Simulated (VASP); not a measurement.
## Lattice of LaAgSb2 across functionals and dispersion corrections

Which functional gives the lattice of LaAgSb2 as experiment finds it, and is a dearer one worth its cost? The levels: LDA, PBEsol, r2SCAN, r2SCAN + rVV10, optB86b-vdW and AM05. The start is a computed cell from the Materials Project.

Main program and level: VASP 6.6.1; LDA; plane waves and PAW (La, Ag, Sb), in the first sound run; inputs show where later runs differ.

The experiments to compare with:

“Successive destruction of charge density wave states by pressure in LaAgSb2” (2021, arxiv:2102.04612) reports for LaAgSb2, tetragonal layered, by single-crystal X-ray diffraction (Sb self-flux single crystal, 240 K): lattice constant a 4.3941 ± 0.0018 Å [measured at 240 K, above the CDW transitions]; lattice constant c 10.868 ± 0.006 Å [measured at 240 K, above the CDW transitions].

This is a report of a sequence of runs, with most program output left out.

## Step 1: The starting structure

Before any relaxation, the start is as follows. It takes space group P4/nmm (No. 129, tetragonal). Conventional cell: a = 4.403 Å, b = 4.403 Å, c = 11.067 Å, α = 90.00°, β = 90.00°, γ = 90.00°. La has 8 Sb at 3.29 to 3.42 Å and 4 Ag at 3.65 Å nearest. Nearest to Ag lie 4 Sb at 2.87 Å and 4 Ag at 3.11 Å and 4 La at 3.65 Å. Sb has 4 Ag at 2.87 Å and 4 La at 3.29 Å nearest. Nearest to Sb lie 4 Sb at 3.11 Å and 4 La at 3.42 Å. Farther neighbours are not listed.

As a file:

```
La Ag Sb
1.0
     4.40346    0.00000    0.00000
     0.00000    4.40346    0.00000
     0.00000    0.00000   11.06682
La Ag Sb
2 2 4
Cartesian
  0.0000 2.2017 2.9105
  2.2017 0.0000 8.1563
  0.0000 0.0000 0.0000
  2.2017 2.2017 0.0000
  0.0000 2.2017 9.2221
  2.2017 0.0000 1.8447
  0.0000 0.0000 5.5334
  2.2017 2.2017 5.5334
```

## Step 2: Relaxation with LDA

Properties are meant for the cell that this level of theory prefers, so cell and atoms are relaxed first (ISIF = 3) until forces and stress are small; EDIFFG sets the threshold. LDA, the lowest rung, knows the local density alone.

INCAR

```
SYSTEM = LaAgSb2
PREC = Accurate
ENCUT = 520
EDIFF = 1E-06
NELM = 100
ISMEAR = -1
SIGMA = 0.05
LREAL = .FALSE.
ALGO = Normal
GGA = CA
NBANDS = 40
LASPH = .TRUE.
LORBIT = 11
LWAVE = .FALSE.
LCHARG = .FALSE.
KPAR = 8
IBRION = 2
NSW = 60
ISIF = 3
EDIFFG = -0.01
```

POSCAR

```
LaAgSb2
1.0
    4.4034617500      0.0000000000      0.0000000000
    0.0000000000      4.4034617500      0.0000000000
    0.0000000000      0.0000000000     11.0668197600
La Ag Sb
2 2 4
Direct
    0.0000000000      0.5000000000      0.2629930000
    0.5000000000      0.0000000000      0.7370070000
    0.0000000000      0.0000000000      0.0000000000
    0.5000000000      0.5000000000      0.0000000000
    0.0000000000      0.5000000000      0.8333123600
    0.5000000000      0.0000000000      0.1666876400
    0.0000000000      0.0000000000      0.5000000000
    0.5000000000      0.5000000000      0.5000000000
```

KPOINTS

```
Automatic mesh
0
Gamma
6 6 3
0 0 0
```

PAW data sets: La, Ag and Sb (PBE family, release 64).

The run is started by

```console
> mpirun -np 8 vasp_std
```

Elapsed: 3.3 min, on 8 MPI ranks of AMD EPYC 9R14 (Zen 4), shared host; peak memory 3.2 GiB.

The k-mesh is coarse for a metal. The PAW data sets were made with PBE, though LDA sets exist; this is a small mismatch. The run keeps the 16 symmetry operations of its start, so it cannot find a distortion of lower symmetry.

Relaxation path:

```
step  energy less that of the first step (eV)  largest force (eV/Å)  pressure (GPa)  volume (Å³)
   1                                   0.0000                0.2241           -4.54       214.59
   2                                  -0.0906                0.3813            4.28       191.83
   3                                  -0.2071                0.2126            0.00       201.06
   4                                  -0.2070                0.2119            0.10       200.79
   5                                  -0.2190                0.1903            0.12       200.48
   6                                  -0.2338                0.1317            0.17       199.54
   7                                  -0.2365                0.0250           -0.26       200.54
   8                                  -0.2366                0.0383           -0.22       200.41
   9                                  -0.2366                0.0322            0.19       199.42
  10                                  -0.2371                0.0037            0.00       199.91
```

```
conventional cell, symmetrised  before   after  change
                         a (Å)   4.403   4.344  -1.3 %
                         b (Å)   4.403   4.344  -1.3 %
                         c (Å)  11.067  10.592  -4.3 %
              volume (Å³/atom)   26.82   24.99  -6.8 %
```

The atoms that moved most (Å, as changes of fractional coordinates times the final cell):

```
atom     dx     dy      dz  length
 La2  0.000  0.000   0.057   0.057
 La1  0.000  0.000  -0.057   0.057
 Sb6  0.000  0.000   0.029   0.029
 Sb5  0.000  0.000  -0.029   0.029
```

The relaxed structure:

```xyz
8
Lattice="4.3443 0.0000 0.0000 0.0000 4.3443 0.0000 0.0000 0.0000 10.5924" Properties=species:S:1:pos:R:3 pbc="T T T"
La    0.0000    2.1722    2.7285
La    2.1722    0.0000    7.8639
Ag    0.0000    0.0000    0.0000
Ag    2.1722    2.1722    0.0000
Sb    0.0000    2.1722    8.7979
Sb    2.1722    0.0000    1.7945
Sb    0.0000    0.0000    5.2962
Sb    2.1722    2.1722    5.2962
```

This step gave:

| Quantity | Value |
| --- | --- |
| electrons | 64 |
| bands | 40 |
| irreducible k points | 20 |
| symmetry operations | 16 |
| free energy (TOTEN) | -44.40 eV |
| energy at zero smearing | -44.39 eV |
| Fermi energy | 8.570 eV |
| pressure | -0.003523 GPa |
| metallic | yes |
| SCF cycles over all ionic steps | 85 |

It ends with a largest force of 0.004 eV/Å and a pressure of 0.00 GPa. The conventional cell has a = 4.344 and c = 10.592 Å.

## Step 3: Relaxation with PBEsol

This step: PBEsol; plane waves and PAW (La, Ag, Sb) (VASP 6.6.1).

PBEsol restores the gradient expansion of exchange and is tuned for the cells of solids.

Changes to INCAR since step 2:

```diff
@@ -9,3 +9,3 @@
 ALGO = Normal
-GGA = CA
+GGA = PS
 NBANDS = 40
```

POSCAR is that of step 2.

KPOINTS is that of step 2.

The run is started by

```console
> mpirun -np 8 vasp_std
```

It took 3.9 min on 8 MPI ranks; peak memory 3.8 GiB; 29 min of CPU time.

The PAW data sets were made with PBE, which is usual practice but a small mismatch for other functionals.

The steps of the relaxation:

```
step  energy less that of the first step (eV)  largest force (eV/Å)  pressure (GPa)  volume (Å³)
   1                                   0.0000                0.2028           -2.90       214.59
   2                                  -0.0516                0.2925            2.25       199.86
   3                                  -0.0882                0.1836            0.07       205.41
   4                                  -0.0978                0.1573            0.05       205.13
   5                                  -0.1120                0.0847            0.05       204.26
   6                                  -0.1123                0.0719            0.06       204.11
   7                                  -0.1133                0.0080           -0.07       204.49
   8                                  -0.1134                0.0074           -0.07       204.47
   9                                  -0.1133                0.0081            0.11       203.98
  10                                  -0.1134                0.0039            0.02       204.28
```

```
conventional cell, symmetrised  before   after  change
                         a (Å)   4.403   4.372  -0.7 %
                         b (Å)   4.403   4.372  -0.7 %
                         c (Å)  11.067  10.687  -3.4 %
              volume (Å³/atom)   26.82   25.53  -4.8 %
```

The atoms that moved most (Å, as changes of fractional coordinates times the final cell):

```
atom     dx     dy      dz  length
 La2  0.000  0.000   0.051   0.051
 La1  0.000  0.000  -0.051   0.051
 Sb5  0.000  0.000  -0.041   0.041
 Sb6  0.000  0.000   0.041   0.041
```

Final coordinates:

```
La Ag Sb
1.0
     4.37202    0.00000    0.00000
     0.00000    4.37202    0.00000
     0.00000    0.00000   10.68702
La Ag Sb
2 2 4
Direct
  0.00000 0.50000 0.25821
  0.50000 0.00000 0.74179
  0.00000 0.00000 0.00000
  0.50000 0.50000 0.00000
  0.00000 0.50000 0.82943
  0.50000 0.00000 0.17057
  0.00000 0.00000 0.50000
  0.50000 0.50000 0.50000
```

This step gave:

```yaml
free_energy_toten: -41.78 eV
energy_at_zero_smearing: -41.78 eV
fermi_energy: 8.429 eV
pressure: 0.01688 GPa
```

It ends at 25.53 Å³/atom, -4.8 % from the start, with 0.02 GPa left. The conventional cell has a = 4.372 and c = 10.687 Å.

## Step 4: Relaxation with r2SCAN

This step: r2SCAN; plane waves and PAW (La, Ag, Sb) (VASP 6.6.1).

r2SCAN adds the kinetic-energy density, costs more than a GGA and is run with LASPH.

Changes to INCAR since step 3:

```diff
@@ -9,5 +9,5 @@
 ALGO = Normal
-GGA = PS
+METAGGA = R2SCAN
+LASPH = .TRUE.
 NBANDS = 40
-LASPH = .TRUE.
 LORBIT = 11
```

POSCAR is that of step 3.

KPOINTS is that of step 3.

The run is started by

```console
> mpirun -np 8 vasp_std
```

Wall time 9.4 min (8 MPI ranks); peak memory 4 GiB; 71 min of CPU time.

Relaxation path:

```
step  energy less that of the first step (eV)  largest force (eV/Å)  pressure (GPa)  volume (Å³)
   1                                   0.0000                0.1274            0.11       214.59
   2                                  -0.0026                0.0592           -0.06       215.17
   3                                  -0.0029                0.0239           -0.15       215.48
   4                                  -0.0029                0.0331           -0.15       215.42
   5                                  -0.0032                0.0121            0.09       214.70
   6                                  -0.0032                0.0184            0.02       214.93
   7                                  -0.0034                0.0093            0.01       214.92
```

```
conventional cell, symmetrised  before   after  change
                         a (Å)   4.403   4.398  -0.1 %
                         b (Å)   4.403   4.398  -0.1 %
                         c (Å)  11.067  11.111  +0.4 %
              volume (Å³/atom)   26.82   26.87  +0.2 %
```

The atoms that moved most (Å, as changes of fractional coordinates times the final cell):

```
atom     dx     dy      dz  length
 La2  0.000  0.000   0.013   0.013
 La1  0.000  0.000  -0.013   0.013
 Sb6  0.000  0.000   0.008   0.008
 Sb5  0.000  0.000  -0.008   0.008
```

Final coordinates:

```
La Ag Sb
1.0
     4.39800    0.00000    0.00000
     0.00000    4.39800    0.00000
     0.00000    0.00000   11.11144
La Ag Sb
2 2 4
Direct
  0.00000 0.50000 0.26186
  0.50000 0.00000 0.73814
  0.00000 0.00000 0.00000
  0.50000 0.50000 0.00000
  0.00000 0.50000 0.83261
  0.50000 0.00000 0.16739
  0.00000 0.00000 0.50000
  0.50000 0.50000 0.50000
```

It ends at 26.87 Å³/atom, +0.2 % from the start, with 0.01 GPa left. The conventional cell has a = 4.398 and c = 11.111 Å.

## Step 5: Relaxation with r2SCAN + rVV10

This step: r2SCAN with rVV10; plane waves and PAW (La, Ag, Sb) (VASP 6.6.1).

LUSE_VDW switches on a nonlocal correlation term for dispersion.

Changes to INCAR since step 4:

```diff
@@ -10,2 +10,6 @@
 METAGGA = R2SCAN
+LUSE_VDW = .TRUE.
+IVDW_NL = 2
+BPARAM = 11.95
+CPARAM = 0.0093
 LASPH = .TRUE.
```

POSCAR is that of step 4.

KPOINTS is that of step 4.

The run is started by

```console
> mpirun -np 8 vasp_std
```

Wall time 19 min (8 MPI ranks); peak memory 7 GiB.

Step by step:

```
step  energy less that of the first step (eV)  largest force (eV/Å)  pressure (GPa)  volume (Å³)
   1                                   0.0000                0.1479           -0.73       214.59
   2                                  -0.0049                0.0959            0.58       210.80
   3                                  -0.0069                0.1085            0.10       212.11
   4                                  -0.0085                0.0630            0.05       212.19
   5                                  -0.0093                0.0043           -0.02       212.31
   6                                  -0.0099                0.0031           -0.02       212.20
   7                                  -0.0100                0.0043           -0.02       212.15
   8                                  -0.0100                0.0094           -0.02       212.05
```

```
conventional cell, symmetrised  before   after  change
                         a (Å)   4.403   4.391  -0.3 %
                         b (Å)   4.403   4.391  -0.3 %
                         c (Å)  11.067  10.998  -0.6 %
              volume (Å³/atom)   26.82   26.51  -1.2 %
```

The atoms that moved most (Å, as changes of fractional coordinates times the final cell):

```
atom     dx     dy      dz  length
 La2  0.000  0.000   0.024   0.024
 La1  0.000  0.000  -0.024   0.024
 Sb5  0.000  0.000  -0.017   0.017
 Sb6  0.000  0.000   0.017   0.017
```

The relaxed structure:

```xyz
8
Lattice="4.3910 0.0000 0.0000 0.0000 4.3910 0.0000 0.0000 0.0000 10.9978" Properties=species:S:1:pos:R:3 pbc="T T T"
La    0.0000    2.1955    2.8682
La    2.1955    0.0000    8.1296
Ag    0.0000    0.0000    0.0000
Ag    2.1955    2.1955    0.0000
Sb    0.0000    2.1955    9.1473
Sb    2.1955    0.0000    1.8505
Sb    0.0000    0.0000    5.4989
Sb    2.1955    2.1955    5.4989
```

It ends at 26.51 Å³/atom, -1.2 % from the start, with -0.02 GPa left. The conventional cell has a = 4.391 and c = 10.998 Å. Against plain r2SCAN, the dispersion term moves a by -0.2 % and c by -1.0 %.

## Step 6: Relaxation with optB86b-vdW

This step: optB86b-vdW; plane waves and PAW (La, Ag, Sb) (VASP 6.6.1).

optB86b-vdW pairs nonlocal correlation with a less repulsive exchange of B86b form.

Changes to INCAR since step 5:

```diff
@@ -9,7 +9,7 @@
 ALGO = Normal
-METAGGA = R2SCAN
+GGA = MK
+AGGAC = 0
 LUSE_VDW = .TRUE.
-IVDW_NL = 2
-BPARAM = 11.95
-CPARAM = 0.0093
+PARAM1 = 0.1234
+PARAM2 = 1
 LASPH = .TRUE.
```

POSCAR is that of step 5.

KPOINTS is that of step 5.

The run is started by

```console
> mpirun -np 8 vasp_std
```

Run time: 15 min. Hardware: 8 MPI ranks; peak memory 7.8 GiB.

It ends at 26.23 Å³/atom, -2.2 % from the start, with -0.02 GPa left. The conventional cell has a = 4.412 and c = 10.782 Å.

## Step 7: Relaxation with AM05

This step: AM05; plane waves and PAW (La, Ag, Sb) (VASP 6.6.1).

AM05 is built from the electron gas and the surface model, and does well on lattice constants.

Changes to INCAR since step 6:

```diff
@@ -9,9 +9,5 @@
 ALGO = Normal
-GGA = MK
-AGGAC = 0
-LUSE_VDW = .TRUE.
-PARAM1 = 0.1234
-PARAM2 = 1
+GGA = AM
+NBANDS = 40
 LASPH = .TRUE.
-NBANDS = 40
 LORBIT = 11
```

POSCAR is that of step 6.

KPOINTS is that of step 6.

The run is started by

```console
> mpirun -np 8 vasp_std
```

Elapsed: 5.1 min, on 8 MPI ranks; peak memory 3.8 GiB.

It ends at 25.52 Å³/atom, -4.9 % from the start, with 0.02 GPa left. The conventional cell has a = 4.373 and c = 10.678 Å.

## Step 8: The cells as a table

This step: relaxed cells at several levels; plane waves and PAW (VASP 6.6.1).

This step runs nothing: it gathers the runs above.

Lengths are those of the conventional cell; cost is the wall time of each run, as given at its step, times its ranks, without the set-up around it. Results by level, by row:

```
         level  volume (Å³/atom)  change from the start (%)  a (Å)  c (Å)  cost (core minutes)
           LDA             24.99                       -6.8  4.344  10.59                 26.7
        PBEsol             25.53                       -4.8  4.372  10.69                 31.2
        r2SCAN             26.87                        0.2  4.398  11.11                 75.5
r2SCAN + rVV10             26.51                       -1.2  4.391     11                  156
   optB86b-vdW             26.23                       -2.2  4.412  10.78                  117
          AM05             25.52                       -4.9  4.373  10.68                 40.7
```

## Step 9: What came out

| Property | Result |
| --- | --- |
| volume, LDA | 24.99 Å³/atom |
| volume, PBEsol | 25.53 Å³/atom |
| volume, r2SCAN | 26.87 Å³/atom |
| volume, r2SCAN + rVV10 | 26.51 Å³/atom |
| volume, optB86b-vdW | 26.23 Å³/atom |
| volume, AM05 | 25.52 Å³/atom |

For LaAgSb2 the levels give volumes between 24.99 Å³/atom (LDA) and 26.87 Å³/atom (r2SCAN), a spread of 7.5 %, while the cost of the finished runs spans a factor of 5.8. Within 1 % of experiment on every length: optB86b-vdW. The nearest is optB86b-vdW. Thermal and zero-point expansion, often some tenths of a per cent in length, bear on this order: with the measured lengths lowered by an assumed 0.4 % the nearest is still optB86b-vdW. The costs hold the number of ionic steps as well as the price of the functional. Adding rVV10 to r2SCAN changes the volume by -1.3 % (a by -0.2 % and c by -1.0 %). Within 0.02 Å all end in space group P4/nmm; the runs can't lower the symmetry of the start. The k-sampling is coarse for a metal, so the Fermi level, pressures and the shape of the cell carry errors. Each is a single relaxation on the plane waves of the start cell, so larger changes of volume carry a basis-set error that was not tested here.

Calculation against experiment:

| quantity | measured | LDA | PBEsol | r2SCAN | r2SCAN + rVV10 | optB86b-vdW | AM05 |
| --- | --- | --- | --- | --- | --- | --- | --- |
| lattice constant a (Å) | 4.3941 | 4.344 (-1.1 %) | 4.372 (-0.5 %) | 4.398 (+0.1 %) | 4.391 (-0.1 %) | 4.412 (+0.4 %) | 4.373 (-0.5 %) |
| lattice constant c (Å) | 10.868 | 10.592 (-2.5 %) | 10.687 (-1.7 %) | 11.111 (+2.2 %) | 10.998 (+1.2 %) | 10.782 (-0.8 %) | 10.678 (-1.7 %) |

Measured values from arxiv:2102.04612 (2021).

Verdict: For the lattice constant a, of the levels listed nearest comes r2SCAN + rVV10 (-0.1 %, good agreement) and farthest LDA (-1.1 %, fair agreement). For the lattice constant c, of the levels listed nearest comes optB86b-vdW (-0.8 %, good agreement) and farthest LDA (-2.5 %, a clear miss). The grades are ours: good and fair within 0.7 and 1.5 % for the lattice constant a and 0.8 and 2 % for the lattice constant c. For lattice constants the calculation has a static lattice, without zero-point motion or thermal expansion (measured at up to 240 K).

[Lines on the potential files, build, host, timing and source positions are cut from VASP's logs without a mark.]

[Logs are printed without paths, hosts, clocks, repeated set-up lines and the standing remarks that a program may print on its own settings, such as how far it seeks lower states.]

[Hosts, paths, dates, database ids (printed as entryN), source tags and the programs' standing remarks are cut or masked in the printed files.]

[A measured line is paired with the nearest computed mode of its activity, which favours agreement.]

[In band tables of VASP the shares of atoms and orbitals are scaled to a sum of 1 inside the atoms' spheres.]
